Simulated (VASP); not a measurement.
# LuAs (Fm-3m) in VASP: single point with PBEsol

Aim: the single point of LuAs with PBEsol.

Program: VASP 6.6.1. These are calculated values, not measurements. Logs are shortened: lines on timing, memory, paths and dates and some standing lists are left out, and cuts for length are marked.

### 1 The cell of the first run

Symmetry: Fm-3m, No. 225, cubic system. Conventional cell: a = 5.611 Å, b = 5.611 Å, c = 5.611 Å, α = 90.00°, β = 90.00°, γ = 90.00°. Within 3.7 Å of Lu (site symmetry m-3m) lie 6 As at 2.81 Å. As (site symmetry m-3m) has 6 Lu at 2.81 Å within 3.7 Å.

### 2 Single point, PBEsol

Input file INCAR:

```
PREC = Accurate
ENCUT = 600
EDIFF = 1E-6
ISMEAR = -1
SIGMA = 0.1
LREAL = False
LASPH = True
NELM = 120
ALGO = Normal
ISIF = 2
LWAVE = False
LCHARG = False
GGA = PS
NBANDS = 22
GGA_COMPAT = False
```

Input file KPOINTS:

```
regular mesh
0
Gamma
  7 7 7
```

Input file POSCAR:

```
LuAs
1.0
    3.9677673558      0.0000000000      0.0000000000
    1.9838836779      3.4361873264      0.0000000000
    1.9838836779      1.1453957755      3.2396684799
Lu As
1 1
Direct
    0.5000000000      0.5000000000      0.5000000000
    0.0000000000      0.0000000000      0.0000000000
```

Potentials or basis: VASP PAW PBE potentials, release 64 (Lu, As).

Started as:

```sh
$ cat potpaw_PBE.64/Lu/POTCAR potpaw_PBE.64/As/POTCAR > POTCAR
$ mpirun -np 1 vasp_std > vasp.out
```

OUTCAR:

```text
PREC = Accurate
   ENCUT = 600
   EDIFF = 1E-6
   ISMEAR = -1
   LREAL = False
   LASPH = True
   NELM = 120
   ISIF = 2
   GGA = PS

 ion  position               nearest neighbor table
   1  0.500  0.500  0.500-   2 2.81   2 2.81   2 2.81   2 2.81   2 2.81   2 2.81
   2  0.000  0.000  0.000-   1 2.81   1 2.81   1 2.81   1 2.81   1 2.81   1 2.81

  LATTYP: Found a face centered cubic cell.
 ALAT       =     5.6112704069

  Lattice vectors:

 A1 = (   3.9677673558,   0.0000000000,   0.0000000000)
 A2 = (   1.9838836779,   3.4361873264,   0.0000000000)
 A3 = (   1.9838836779,   1.1453957755,   3.2396684799)

Analysis of symmetry for initial positions (statically):
=====================================================================
 Subroutine PRICEL returns:
 Original cell was already a primitive cell.

 Routine SETGRP: Setting up the symmetry group for a
 face centered cubic supercell.

 Subroutine GETGRP returns: Found 48 space group operations
 (whereof 48 operations were pure point group operations)
 out of a pool of 48 trial point group operations.

The static configuration has the point symmetry O_h .

Analysis of symmetry for dynamics (positions and initial velocities):
=====================================================================
 Subroutine PRICEL returns:
 Original cell was already a primitive cell.

 Routine SETGRP: Setting up the symmetry group for a
 face centered cubic supercell.

 Subroutine GETGRP returns: Found 48 space group operations
 (whereof 48 operations were pure point group operations)
 out of a pool of 48 trial point group operations.

The dynamic configuration has the point symmetry O_h .

 Subroutine INISYM returns: Found 48 space group operations
 (whereof 48 operations are pure point group operations),
 and found     1 'primitive' translations

----------------------------------------------------------------------------------------

                                     Primitive cell

  volume of cell :      44.1696

  direct lattice vectors                    reciprocal lattice vectors
     3.967767356  0.000000000  0.000000000     0.252030906 -0.145510111 -0.102891186
     1.983883678  3.436187326  0.000000000     0.000000000  0.291020222 -0.102891186
     1.983883678  1.145395775  3.239668480     0.000000000  0.000000000  0.308673559

  length of vectors
     3.967767356  3.967767356  3.967767356     0.308673559  0.308673559  0.308673559

  position of ions in fractional coordinates (direct lattice)
     0.500000000  0.500000000  0.500000000
     0.000000000  0.000000000  0.000000000

  ion indices of the primitive-cell ions
   primitive index   ion index
                 1           1
                 2           2

----------------------------------------------------------------------------------------

 KPOINTS: regular mesh

Automatic generation of k-mesh.
 Grid dimensions read from file:
 generate k-points for:    7    7    7

 Generating k-lattice:

  Cartesian coordinates                     Fractional coordinates (reciprocal lattice)
     0.036004415 -0.020787159 -0.014698741     0.142857143  0.000000000  0.000000000
     0.000000000  0.041574317 -0.014698741     0.000000000  0.142857143 -0.000000000
     0.000000000  0.000000000  0.044096223     0.000000000  0.000000000  0.142857143

  Length of vectors
     0.044096223  0.044096223  0.044096223

  Shift w.r.t. Gamma in fractional coordinates (k-lattice)
     0.000000000  0.000000000  0.000000000

 Subroutine IBZKPT returns following result:
 ===========================================

 Found     20 irreducible k-points:

 Following reciprocal coordinates:
            Coordinates               Weight
  0.000000  0.000000  0.000000      1.000000
  0.142857 -0.000000 -0.000000      8.000000
  0.285714 -0.000000 -0.000000      8.000000
  0.428571 -0.000000 -0.000000      8.000000
  0.142857  0.142857 -0.000000      6.000000
  0.285714  0.142857 -0.000000     24.000000
[... 12 lines left out ...]
 -0.428571  0.428571  0.142857     24.000000
 -0.285714  0.428571  0.142857     24.000000
   k-points           NKPTS =     20   k-points in BZ     NKDIM =     20   number of bands    NBANDS=     22
   number of dos      NEDOS =    301   number of ions     NIONS =      2
   total plane-waves  NPLWV =  32768
   dimension x,y,z NGX =    32 NGY =   32 NGZ =   32
   dimension x,y,z NGXF=    64 NGYF=   64 NGZF=   64
   ions per type =               1   1
   NGX,Y,Z   is equivalent  to a cutoff of  13.41, 13.41, 13.41 a.u.
   NGXF,Y,Z  is equivalent  to a cutoff of  26.82, 26.82, 26.82 a.u.
 SYSTEM =  unknown system
   PREC   = accura    normal or accurate (medium, high low for compatibility)
   ISTART =      0    job   : 0-new  1-cont  2-samecut
   ICHARG =      2    charge: 1-file 2-atom 10-const
   ISPIN  =      1    spin polarized calculation?
   LNONCOLLINEAR =      F non collinear calculations
   LSORBIT =      F    spin-orbit coupling
   LASPH  =      T    aspherical Exc in radial PAW
   ENCUT  =  600.0 eV  44.10 Ry    6.64 a.u.   7.92  7.92  7.92*2*pi/ulx,y,z
   NELM   =    120;   NELMIN=  2; NELMDL= -5     # of ELM steps
   EDIFF  = 0.1E-05   stopping-criterion for ELM
   LREAL  =      F    real-space projection
   EDIFFG = 0.1E-04   stopping-criterion for IOM
   NSW    =      0    number of steps for IOM
   IBRION =     -1    ionic relax: 0-MD 1-quasi-New 2-CG
   NFREE  =      0    steps in history (QN), initial steepest desc. (CG)
   ISIF   =      2    stress and relaxation
   ISYM   =      2    0-nonsym 1-usesym 2-fastsym
   POTIM  = 0.5000    time-step for ionic-motion
   TEBEG  =    0.0;   TEEND  =   0.0 temperature during run
   PSTRESS=    0.0 pullay stress
   NELECT =      30.0000    total number of electrons
   NUPDOWN=      -1.0000    fix difference up-down
   EMIN   =  10.00;   EMAX   =-10.00  energy-range for DOS
   EFERMI =   0.00;   METHOD = LEGACY
   ISMEAR =    -1;   SIGMA  =   0.10  broadening in eV -4-tet -1-fermi 0-gaus
   EFERMI_NEDOS =   21; number of points for ismear=-14 and -15
   IALGO  =     38    algorithm
   IMIX   =      4    mixing-type and parameters
     AMIX     =   0.40;   BMIX     =  1.00
     AMIX_MAG =   1.60;   BMIX_MAG =  1.00
  volume/ion in A,a.u.               =      22.08       149.04
  Fermi-wavevector in a.u.,A,eV,Ry     =   1.439044  2.719399 28.175589  2.070847
  Thomas-Fermi vector in A             =   2.557943
   LORBIT       =      0    0 simple, 1 ext, 2 COOP (PROOUT), +10 PAW based schemes
   GGA     = PS    functional components
   LHFCALC =     F    Hartree Fock is set to
   AEXX    =    0.0000 exact exchange contribution
   IVDW    =     0    specifies the selected vdW correction
   LEPSILON=     F    determine dielectric tensor
   LRPA    =     F    only Hartree local field effects (RPA)
 non-spin polarized calculation
  energy-cutoff  :      600.00
  volume of cell :       44.17
 maximum number of plane-waves:      1486
   NGX = 15   NGY = 15   NGZ = 15

 number of electron      29.9999998 magnetization

 Free energy of the ion-electron system (eV)
  ---------------------------------------------------
  ext. energy  EPLUGINS =         0.00000000
  ---------------------------------------------------
  free energy    TOTEN  =       -12.98330240 eV

  energy without entropy =      -12.97384259  energy(sigma->0) =      -12.97857249

 E-fermi :   3.6881     XC(G=0): -11.0816

 val. band max:        3.6085163872   @ k =   0.1429   0.1429  -0.0000
 cond. band min:       3.7791018128   @ k =   0.2857   0.2857  -0.0000
 fundamental gap:      0.1705854255
 Fermi energy:         3.6880866197

 k-point     1 :       0.0000    0.0000    0.0000
  band No.  band energies     occupation
      1     -52.1507      2.00000
      2     -22.7932      2.00000
      3     -22.7932      2.00000
      4     -22.7932      2.00000
      5      -7.9383      2.00000
      6      -0.9542      2.00000
[... 14 lines left out ...]
     21       7.4272      0.00000
     22      11.8684      0.00000

 k-point     2 :       0.1429   -0.0000   -0.0000
  band No.  band energies     occupation
      1     -52.1498      2.00000
      2     -22.8244      2.00000
      3     -22.7957      2.00000
      4     -22.7957      2.00000
      5      -7.6704      2.00000
      6      -0.9644      2.00000
[... 14 lines left out ...]
     21       9.0049      0.00000
     22      12.7184      0.00000

 k-point     3 :       0.2857   -0.0000   -0.0000
  band No.  band energies     occupation
      1     -52.1480      2.00000
      2     -22.8933      2.00000
      3     -22.8013      2.00000
      4     -22.8013      2.00000
      5      -6.9679      2.00000
      6      -1.0008      2.00000
[... 14 lines left out ...]
     21      10.5488      0.00000
     22      13.1887      0.00000

 k-point     4 :       0.4286   -0.0000   -0.0000
  band No.  band energies     occupation
      1     -52.1465      2.00000
      2     -22.9473      2.00000
      3     -22.8058      2.00000
      4     -22.8058      2.00000
      5      -6.2195      2.00000
      6      -1.2746      2.00000
[... 14 lines left out ...]
     21      11.3238      0.00000
     22      12.9527      0.00000

 k-point     5 :       0.1429    0.1429   -0.0000
  band No.  band energies     occupation
      1     -52.1496      2.00000
      2     -22.8209      2.00000
      3     -22.8034      2.00000
      4     -22.8034      2.00000
      5      -7.5993      2.00000
      6      -0.9544      2.00000
[... 317 lines left out ...]
 k-point    18 :      -0.4286    0.2857    0.1429
  band No.  band energies     occupation
      1     -52.1455      2.00000
      2     -22.9187      2.00000
      3     -22.8548      2.00000
      4     -22.8230      2.00000
      5      -6.2514      2.00000
      6      -0.9585      2.00000
[... 14 lines left out ...]
     21      11.2570      0.00000
     22      13.3606      0.00000

 k-point    19 :      -0.4286    0.4286    0.1429
  band No.  band energies     occupation
      1     -52.1449      2.00000
      2     -22.9120      2.00000
      3     -22.8595      2.00000
      4     -22.8433      2.00000
      5      -6.3851      2.00000
      6      -0.9356      2.00000
[... 14 lines left out ...]
     21      10.5230      0.00000
     22      13.9877      0.00000

 k-point    20 :      -0.2857    0.4286    0.1429
  band No.  band energies     occupation
      1     -52.1448      2.00000
      2     -22.8928      2.00000
      3     -22.8884      2.00000
      4     -22.8395      2.00000
      5      -6.2462      2.00000
      6      -0.9395      2.00000
[... 14 lines left out ...]
     21      12.1517      0.00000
     22      13.8703      0.00000

------------------------ aborting loop because EDIFF is reached ----------------------------------------

  FORCE on cell =-STRESS in cart. coord.  units (eV):
  Direction    XX          YY          ZZ          XY          YZ          ZX
  --------------------------------------------------------------------------------------
  -------------------------------------------------------------------------------------
  Total        0.1489487      0.1489487      0.1489487     -0.0000000      0.0000000      0.0000000
  in kB        5.4028603      5.4028603      5.4028603     -0.0000000      0.0000000      0.0000000
  external PRESSURE =       5.4028603 kB  Pullay stress =       0.0000000 kB

 VOLUME and BASIS-vectors are now :
 -----------------------------------------------------------------------------
  energy-cutoff  :      600.00
  volume of cell :       44.17
      direct lattice vectors                 reciprocal lattice vectors
     3.967767356  0.000000000  0.000000000     0.252030906 -0.145510111 -0.102891186
     1.983883678  3.436187326  0.000000000     0.000000000  0.291020222 -0.102891186
     1.983883678  1.145395775  3.239668480     0.000000000  0.000000000  0.308673559

 POSITION                                       TOTAL-FORCE (eV/Angst)
 -----------------------------------------------------------------------------------
      3.96777      2.29079      1.61983         0.000000      0.000000      0.000000
      0.00000      0.00000      0.00000        -0.000000     -0.000000      0.000000
 -----------------------------------------------------------------------------------
    total drift:                               -0.000000      0.000000     -0.000000

  FREE ENERGIE OF THE ION-ELECTRON SYSTEM (eV)
  ---------------------------------------------------
  free  energy   TOTEN  =       -12.9833023996 eV

  energy  without entropy=      -12.9738425885  energy(sigma->0) =      -12.97857249
```

Wall time 24 s (1 thread of Intel Xeon 8481C, shared host); peak memory 0.2 GiB.

Results:

```
Free energy            : -12.9833 eV
Pressure               : 0.5 GPa
Band gap on the k mesh : zero (bands 15 and 16 overlap by 1.31 eV)
```

Levels at points of the mesh, in eV from the Fermi level:
```
           k point  band 13  band 14  band 15  band 16  band 17  band 18
(0.00, 0.00, 0.00)     0.83     0.83     0.83     1.57     1.57     1.57
```

Caveat: the PAW data sets were made with another functional, which shifts forces and pressure a little; spin-orbit coupling is left out, which moves the levels of the heavy elements.

The gap in the log of VASP goes by the Fermi energy; the results here count the filled bands.